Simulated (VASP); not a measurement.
# InBi (P4/nmm) in VASP: notebook

The runs below take InBi through single point, with PBEsol.

Program: VASP 6.6.1. These are calculated values, not measurements. Logs are shortened: lines on timing, memory, paths and dates and some standing lists are left out, and cuts for length are marked.

## (1) The cell of the first run

The structure is tetragonal, space group P4/nmm (No. 129). Conventional cell: a = 4.875 Å, b = 4.875 Å, c = 4.758 Å, α = 90.00°, β = 90.00°, γ = 90.00°. Within 4.0 Å of In (site symmetry -4m2) lie 8 Bi at 3.07 to 3.78 Å and 4 In at 3.45 Å. Bi (site symmetry 4mm) has 8 In at 3.07 to 3.78 Å and 4 Bi at 3.60 Å within 4.0 Å.

## (2) Single point, PBEsol

INCAR

```
SYSTEM = InBi
PREC = Accurate
ENCUT = 520
EDIFF = 1E-7
ISMEAR = -1
SIGMA = 0.1
LREAL = .FALSE.
LASPH = .TRUE.
NELM = 80
ALGO = Normal
ISIF = 2
LWAVE = .FALSE.
LCHARG = .FALSE.
GGA = PS
NBANDS = 36
```

KPOINTS

```
regular mesh
0
G
  6 6 6
  0 0 0
```

POSCAR

```
InBi
1.0
    4.8748346072      0.0000000000      0.0000000000
    0.0000000000      4.8748346072      0.0000000000
    0.0000000000      0.0000000000      4.7575570318
In Bi
2 2
Direct
    0.0000000000      0.0000000000      0.0000000000
    0.5000000000      0.5000000000      0.0000000000
    0.0000000000      0.5000000000      0.3918000000
    0.5000000000      0.0000000000      0.6082000000
```

Potentials or basis: VASP PAW PBE potentials, release 64 (In_d, Bi_d).

Command:

```sh
$ cat potpaw_PBE.64/In_d/POTCAR potpaw_PBE.64/Bi_d/POTCAR > POTCAR
$ mpirun -np 1 vasp_std > vasp.out
```

OUTCAR:

```text
SYSTEM = InBi
   PREC = Accurate
   ENCUT = 520
   EDIFF = 1E-7
   ISMEAR = -1
   LREAL = .FALSE.
   LASPH = .TRUE.
   NELM = 80
   ISIF = 2
   GGA = PS

 ion  position               nearest neighbor table
   1  0.000  0.000  0.000-   3 3.07   4 3.07   3 3.07   4 3.07   2 3.45   2 3.45   2 3.45   2 3.45
                             4 3.78   4 3.78   3 3.78   3 3.78
   2  0.500  0.500  0.000-   3 3.07   4 3.07   4 3.07   3 3.07   1 3.45   1 3.45   1 3.45   1 3.45
                             4 3.78   4 3.78   3 3.78   3 3.78
   3  0.000  0.500  0.392-   1 3.07   2 3.07   1 3.07   2 3.07   4 3.60   4 3.60   4 3.60   4 3.60
                             2 3.78   1 3.78   2 3.78   1 3.78
   4  0.500  0.000  0.608-   1 3.07   2 3.07   2 3.07   1 3.07   3 3.60   3 3.60   3 3.60   3 3.60
                             1 3.78   2 3.78   1 3.78   2 3.78

  LATTYP: Found a simple tetragonal cell.
 ALAT       =     4.8748346072
 C/A-ratio  =     0.9759422453

  Lattice vectors:

 A1 = (   4.8748346072,   0.0000000000,   0.0000000000)
 A2 = (   0.0000000000,   4.8748346072,   0.0000000000)
 A3 = (   0.0000000000,   0.0000000000,   4.7575570318)

Analysis of symmetry for initial positions (statically):
=====================================================================
 Subroutine PRICEL returns:
 Original cell was already a primitive cell.

 Routine SETGRP: Setting up the symmetry group for a
 simple tetragonal supercell.

 Subroutine GETGRP returns: Found 16 space group operations
 (whereof  8 operations were pure point group operations)
 out of a pool of 16 trial point group operations.

The static configuration has the point symmetry D_2d.
 The point group associated with its full space group is D_4h.

Analysis of symmetry for dynamics (positions and initial velocities):
=====================================================================
 Subroutine PRICEL returns:
 Original cell was already a primitive cell.

 Routine SETGRP: Setting up the symmetry group for a
 simple tetragonal supercell.

 Subroutine GETGRP returns: Found 16 space group operations
 (whereof  8 operations were pure point group operations)
 out of a pool of 16 trial point group operations.

The dynamic configuration has the point symmetry D_2d.
 The point group associated with its full space group is D_4h.

 Subroutine INISYM returns: Found 16 space group operations
 (whereof  8 operations are pure point group operations),
 and found     1 'primitive' translations

----------------------------------------------------------------------------------------

                                     Primitive cell

  volume of cell :     113.0586

  direct lattice vectors                    reciprocal lattice vectors
     4.874834607  0.000000000  0.000000000     0.205135165  0.000000000  0.000000000
     0.000000000  4.874834607  0.000000000     0.000000000  0.205135165  0.000000000
     0.000000000  0.000000000  4.757557032     0.000000000  0.000000000  0.210191910

  length of vectors
     4.874834607  4.874834607  4.757557032     0.205135165  0.205135165  0.210191910

  position of ions in fractional coordinates (direct lattice)
     0.000000000  0.000000000  0.000000000
     0.500000000  0.500000000  0.000000000
     0.000000000  0.500000000  0.391800000
     0.500000000  0.000000000  0.608200000

  ion indices of the primitive-cell ions
   primitive index   ion index
                 1           1
                 2           2
                 3           3
                 4           4

----------------------------------------------------------------------------------------

 KPOINTS: regular mesh

Automatic generation of k-mesh.
 Grid dimensions read from file:
 generate k-points for:    6    6    6

 Generating k-lattice:

  Cartesian coordinates                     Fractional coordinates (reciprocal lattice)
     0.034189194  0.000000000  0.000000000     0.166666667  0.000000000  0.000000000
     0.000000000  0.034189194  0.000000000     0.000000000  0.166666667  0.000000000
     0.000000000  0.000000000  0.035031985     0.000000000  0.000000000  0.166666667

  Length of vectors
     0.034189194  0.034189194  0.035031985

  Shift w.r.t. Gamma in fractional coordinates (k-lattice)
     0.000000000  0.000000000  0.000000000

 Subroutine IBZKPT returns following result:
 ===========================================

 Found     40 irreducible k-points:

 Following reciprocal coordinates:
            Coordinates               Weight
  0.000000  0.000000  0.000000      1.000000
  0.166667  0.000000  0.000000      4.000000
  0.333333  0.000000  0.000000      4.000000
  0.500000  0.000000  0.000000      2.000000
  0.166667  0.166667  0.000000      4.000000
  0.333333  0.166667  0.000000      8.000000
[... 16 lines left out ...]
  0.333333  0.000000  0.333333      8.000000
  0.500000  0.000000  0.333333      4.000000
 [... further k-points ...]
   k-points           NKPTS =     40   k-points in BZ     NKDIM =     40   number of bands    NBANDS=     36
   number of dos      NEDOS =    301   number of ions     NIONS =      4
   total plane-waves  NPLWV =  46656
   dimension x,y,z NGX =    36 NGY =   36 NGZ =   36
   dimension x,y,z NGXF=    72 NGYF=   72 NGZF=   72
   ions per type =               2   2
   NGX,Y,Z   is equivalent  to a cutoff of  12.28, 12.28, 12.58 a.u.
   NGXF,Y,Z  is equivalent  to a cutoff of  24.55, 24.55, 25.16 a.u.
 SYSTEM =  InBi
   PREC   = accura    normal or accurate (medium, high low for compatibility)
   ISTART =      0    job   : 0-new  1-cont  2-samecut
   ICHARG =      2    charge: 1-file 2-atom 10-const
   ISPIN  =      1    spin polarized calculation?
   LNONCOLLINEAR =      F non collinear calculations
   LSORBIT =      F    spin-orbit coupling
   LASPH  =      T    aspherical Exc in radial PAW
   ENCUT  =  520.0 eV  38.22 Ry    6.18 a.u.   9.06  9.06  8.85*2*pi/ulx,y,z
   NELM   =     80;   NELMIN=  2; NELMDL= -5     # of ELM steps
   EDIFF  = 0.1E-06   stopping-criterion for ELM
   LREAL  =      F    real-space projection
   EDIFFG = 0.1E-05   stopping-criterion for IOM
   NSW    =      0    number of steps for IOM
   IBRION =     -1    ionic relax: 0-MD 1-quasi-New 2-CG
   NFREE  =      0    steps in history (QN), initial steepest desc. (CG)
   ISIF   =      2    stress and relaxation
   ISYM   =      2    0-nonsym 1-usesym 2-fastsym
   POTIM  = 0.5000    time-step for ionic-motion
   TEBEG  =    0.0;   TEEND  =   0.0 temperature during run
   PSTRESS=    0.0 pullay stress
   NELECT =      56.0000    total number of electrons
   NUPDOWN=      -1.0000    fix difference up-down
   EMIN   =  10.00;   EMAX   =-10.00  energy-range for DOS
   EFERMI =   0.00;   METHOD = LEGACY
   ISMEAR =    -1;   SIGMA  =   0.10  broadening in eV -4-tet -1-fermi 0-gaus
   EFERMI_NEDOS =   21; number of points for ismear=-14 and -15
   IALGO  =     38    algorithm
   IMIX   =      4    mixing-type and parameters
     AMIX     =   0.40;   BMIX     =  1.00
     AMIX_MAG =   1.60;   BMIX_MAG =  1.00
  volume/ion in A,a.u.               =      28.26       190.74
  Fermi-wavevector in a.u.,A,eV,Ry     =   1.295298  2.447758 22.827801  1.677796
  Thomas-Fermi vector in A             =   2.426826
   LORBIT       =      0    0 simple, 1 ext, 2 COOP (PROOUT), +10 PAW based schemes
   GGA     = PS    functional components
   LHFCALC =     F    Hartree Fock is set to
   AEXX    =    0.0000 exact exchange contribution
   IVDW    =     0    specifies the selected vdW correction
   LEPSILON=     F    determine dielectric tensor
   LRPA    =     F    only Hartree local field effects (RPA)
 non-spin polarized calculation
  energy-cutoff  :      520.00
  volume of cell :      113.06
 maximum number of plane-waves:      3064
   NGX = 19   NGY = 19   NGZ = 17

 number of electron      55.9999991 magnetization

 Free energy of the ion-electron system (eV)
  ---------------------------------------------------
  ext. energy  EPLUGINS =         0.00000000
  ---------------------------------------------------
  free energy    TOTEN  =       -14.65651243 eV

  energy without entropy =      -14.62717227  energy(sigma->0) =      -14.64184235

 E-fermi :   7.5432     XC(G=0): -10.4248

 val. band max:        7.5298851068   @ k =   0.5000   0.0000   0.5000
 cond. band min:       7.5696283507   @ k =   0.1667   0.1667   0.5000
 fundamental gap:      0.0397432439
 Fermi energy:         7.5432249715

 k-point     1 :       0.0000    0.0000    0.0000
  band No.  band energies     occupation
      1     -15.0773      2.00000
      2     -15.0565      2.00000
      3     -15.0085      2.00000
      4     -15.0085      2.00000
      5     -15.0084      2.00000
      6     -15.0084      2.00000
[... 28 lines left out ...]
     35      13.7072      0.00000
     36      13.7822      0.00000

 k-point     2 :       0.1667    0.0000    0.0000
  band No.  band energies     occupation
      1     -15.0728      2.00000
      2     -15.0515      2.00000
      3     -15.0187      2.00000
      4     -15.0131      2.00000
      5     -15.0129      2.00000
      6     -15.0040      2.00000
[... 28 lines left out ...]
     35      13.3530      0.00000
     36      13.6221      0.00000

 k-point     3 :       0.3333    0.0000    0.0000
  band No.  band energies     occupation
      1     -15.0602      2.00000
      2     -15.0394      2.00000
      3     -15.0267      2.00000
      4     -15.0254      2.00000
      5     -15.0195      2.00000
      6     -15.0031      2.00000
[... 28 lines left out ...]
     35      13.0514      0.00000
     36      13.5529      0.00000
[... 742 lines left out ...]
 k-point    23 :       0.3333    0.0000    0.3333
  band No.  band energies     occupation
      1     -15.0604      2.00000
      2     -15.0390      2.00000
      3     -15.0264      2.00000
      4     -15.0260      2.00000
      5     -15.0186      2.00000
      6     -15.0030      2.00000
[... 28 lines left out ...]
     35      12.0285      0.00000
     36      13.9103      0.00000

 k-point    24 :       0.5000    0.0000    0.3333
  band No.  band energies     occupation
      1     -15.0436      2.00000
      2     -15.0436      2.00000
      3     -15.0309      2.00000
      4     -15.0309      2.00000
      5     -15.0148      2.00000
      6     -15.0148      2.00000
[... 28 lines left out ...]
     35      13.4892      0.00000
     36      13.4892      0.00000

 [... further k-points ...]

------------------------ aborting loop because EDIFF is reached ----------------------------------------

  FORCE on cell =-STRESS in cart. coord.  units (eV):
  Direction    XX          YY          ZZ          XY          YZ          ZX
  --------------------------------------------------------------------------------------
  -------------------------------------------------------------------------------------
  Total        1.2322668      1.2322668      1.4733970      0.0000000      0.0000000      0.0000000
  in kB       17.4627065     17.4627065     20.8798124      0.0000000      0.0000000      0.0000000
  external PRESSURE =      18.6017418 kB  Pullay stress =       0.0000000 kB

 VOLUME and BASIS-vectors are now :
 -----------------------------------------------------------------------------
  energy-cutoff  :      520.00
  volume of cell :      113.06
      direct lattice vectors                 reciprocal lattice vectors
     4.874834607  0.000000000  0.000000000     0.205135165  0.000000000  0.000000000
     0.000000000  4.874834607  0.000000000     0.000000000  0.205135165  0.000000000
     0.000000000  0.000000000  4.757557032     0.000000000  0.000000000  0.210191910

 POSITION                                       TOTAL-FORCE (eV/Angst)
 -----------------------------------------------------------------------------------
      0.00000      0.00000      0.00000        -0.000000     -0.000000      0.000000
      2.43742      2.43742      0.00000         0.000000      0.000000      0.000000
      0.00000      2.43742      1.86401        -0.000000      0.000000      0.211506
      2.43742      0.00000      2.89355        -0.000000      0.000000     -0.211506
 -----------------------------------------------------------------------------------
    total drift:                                0.000000      0.000000      0.000000

  FREE ENERGIE OF THE ION-ELECTRON SYSTEM (eV)
  ---------------------------------------------------
  free  energy   TOTEN  =       -14.6565124305 eV

  energy  without entropy=      -14.6271722721  energy(sigma->0) =      -14.64184235
```

Wall time 2.8 min (1 thread of Oxide Virtual Turin-like, shared host); peak memory 0.25 GiB.

Results:

```
Free energy            : -14.6565 eV
Pressure               : 1.9 GPa
Largest force          : 0.212 eV/Å
Band gap on the k mesh : zero (bands 28 and 29 overlap by 1.91 eV)
```

Forces on the atoms (eV/Å):
```
In   0.000  0.000  0.000
In   0.000  0.000  0.000
Bi   0.000  0.000  0.212
Bi   0.000  0.000 -0.212
```

Caveat: the PAW data sets were made with another functional, which shifts forces and pressure a little; spin-orbit coupling is left out, which moves the levels of the heavy elements.

## (3) Single point, PBEsol

This run uses another cell than the first one, of 29.16 Å³/atom.

INCAR

```
SYSTEM = InBi
  PREC = Accurate
  ENCUT = 520
  EDIFF = 1E-7
  ISMEAR = -1
  SIGMA = 0.1
  LREAL = .False.
  LASPH = .True.
  NELM = 100
  ALGO = Normal
  ISIF = 2
  LWAVE = .False.
  LCHARG = .True.
  GGA = PS
  LELF = .True.
  LVHAR = .True.
  NBANDS = 36
```

KPOINTS

```
regular mesh
0
Gamma
  6 6 6
  0 0 0
```

POSCAR

```
InBi
1.0
    4.9256177891      0.0000000000      0.0000000000
    0.0000000000      4.9256177891      0.0000000000
    0.0000000000      0.0000000000      4.8071184844
In Bi
2 2
Direct
    0.0000000000      0.0000000000      0.0000000000
    0.5000000000      0.5000000000      0.0000000000
    0.0000000000      0.5000000000      0.3918000000
    0.5000000000      0.0000000000      0.6082000000
```

Potentials or basis: VASP PAW PBE potentials, release 64 (In_d, Bi_d).

Command:

```sh
$ cat potpaw_PBE.64/In_d/POTCAR potpaw_PBE.64/Bi_d/POTCAR > POTCAR
$ mpirun -np 1 vasp_std > vasp.out
```

It took 3.4 min on 1 thread of Oxide Virtual Turin-like, shared host; peak memory 0.27 GiB.

Results (log left out):

```
Free energy            : -14.6801 eV
Pressure               : 0.1 GPa
Largest force          : 0.106 eV/Å
Band gap on the k mesh : zero (bands 28 and 29 overlap by 1.81 eV)
```

Forces on the atoms (eV/Å):
```
In   0.000  0.000  0.000
In   0.000  0.000  0.000
Bi   0.000  0.000  0.106
Bi   0.000  0.000 -0.106
```

Stress tensor (GPa, compression positive):
```
-0.01  0.00  0.00
 0.00 -0.01  0.00
 0.00  0.00  0.43
```

Levels at points of the mesh, in eV from the Fermi level:
```tsv
k point	band 24	band 25	band 26	band 27	band 28	band 29	band 30	band 31	band 32	band 33
(0.00, 0.00, 0.00)	-3.44	-3.44	-2.73	-2.09	0.77	1.09	1.09	3.27	3.27	3.54
(0.50, 0.00, 0.00)	-4.68	-1.85	-1.85	-1.74	-1.74	1.30	1.30	2.93	2.93	4.72
(0.50, 0.50, 0.00)	-6.37	-1.10	-1.10	0.18	0.18	0.72	0.72	0.76	0.76	5.23
(0.00, 0.00, 0.50)	-2.23	-1.91	-1.91	-1.25	-1.25	-1.04	0.95	2.81	3.69	3.69
(0.50, 0.00, 0.50)	-6.08	-1.21	-1.21	-0.88	-0.88	-0.04	-0.04	1.89	1.89	5.58
(0.50, 0.50, 0.50)	-4.94	-4.24	-4.24	-3.77	-3.77	4.36	4.36	5.91	5.91	6.98
```

Caveat: the PAW data sets were made with another functional, which shifts forces and pressure a little; spin-orbit coupling is left out, which moves the levels of the heavy elements.

[end of part 1 of 2]

The gap in the log of VASP goes by the Fermi energy; the results here count the filled bands.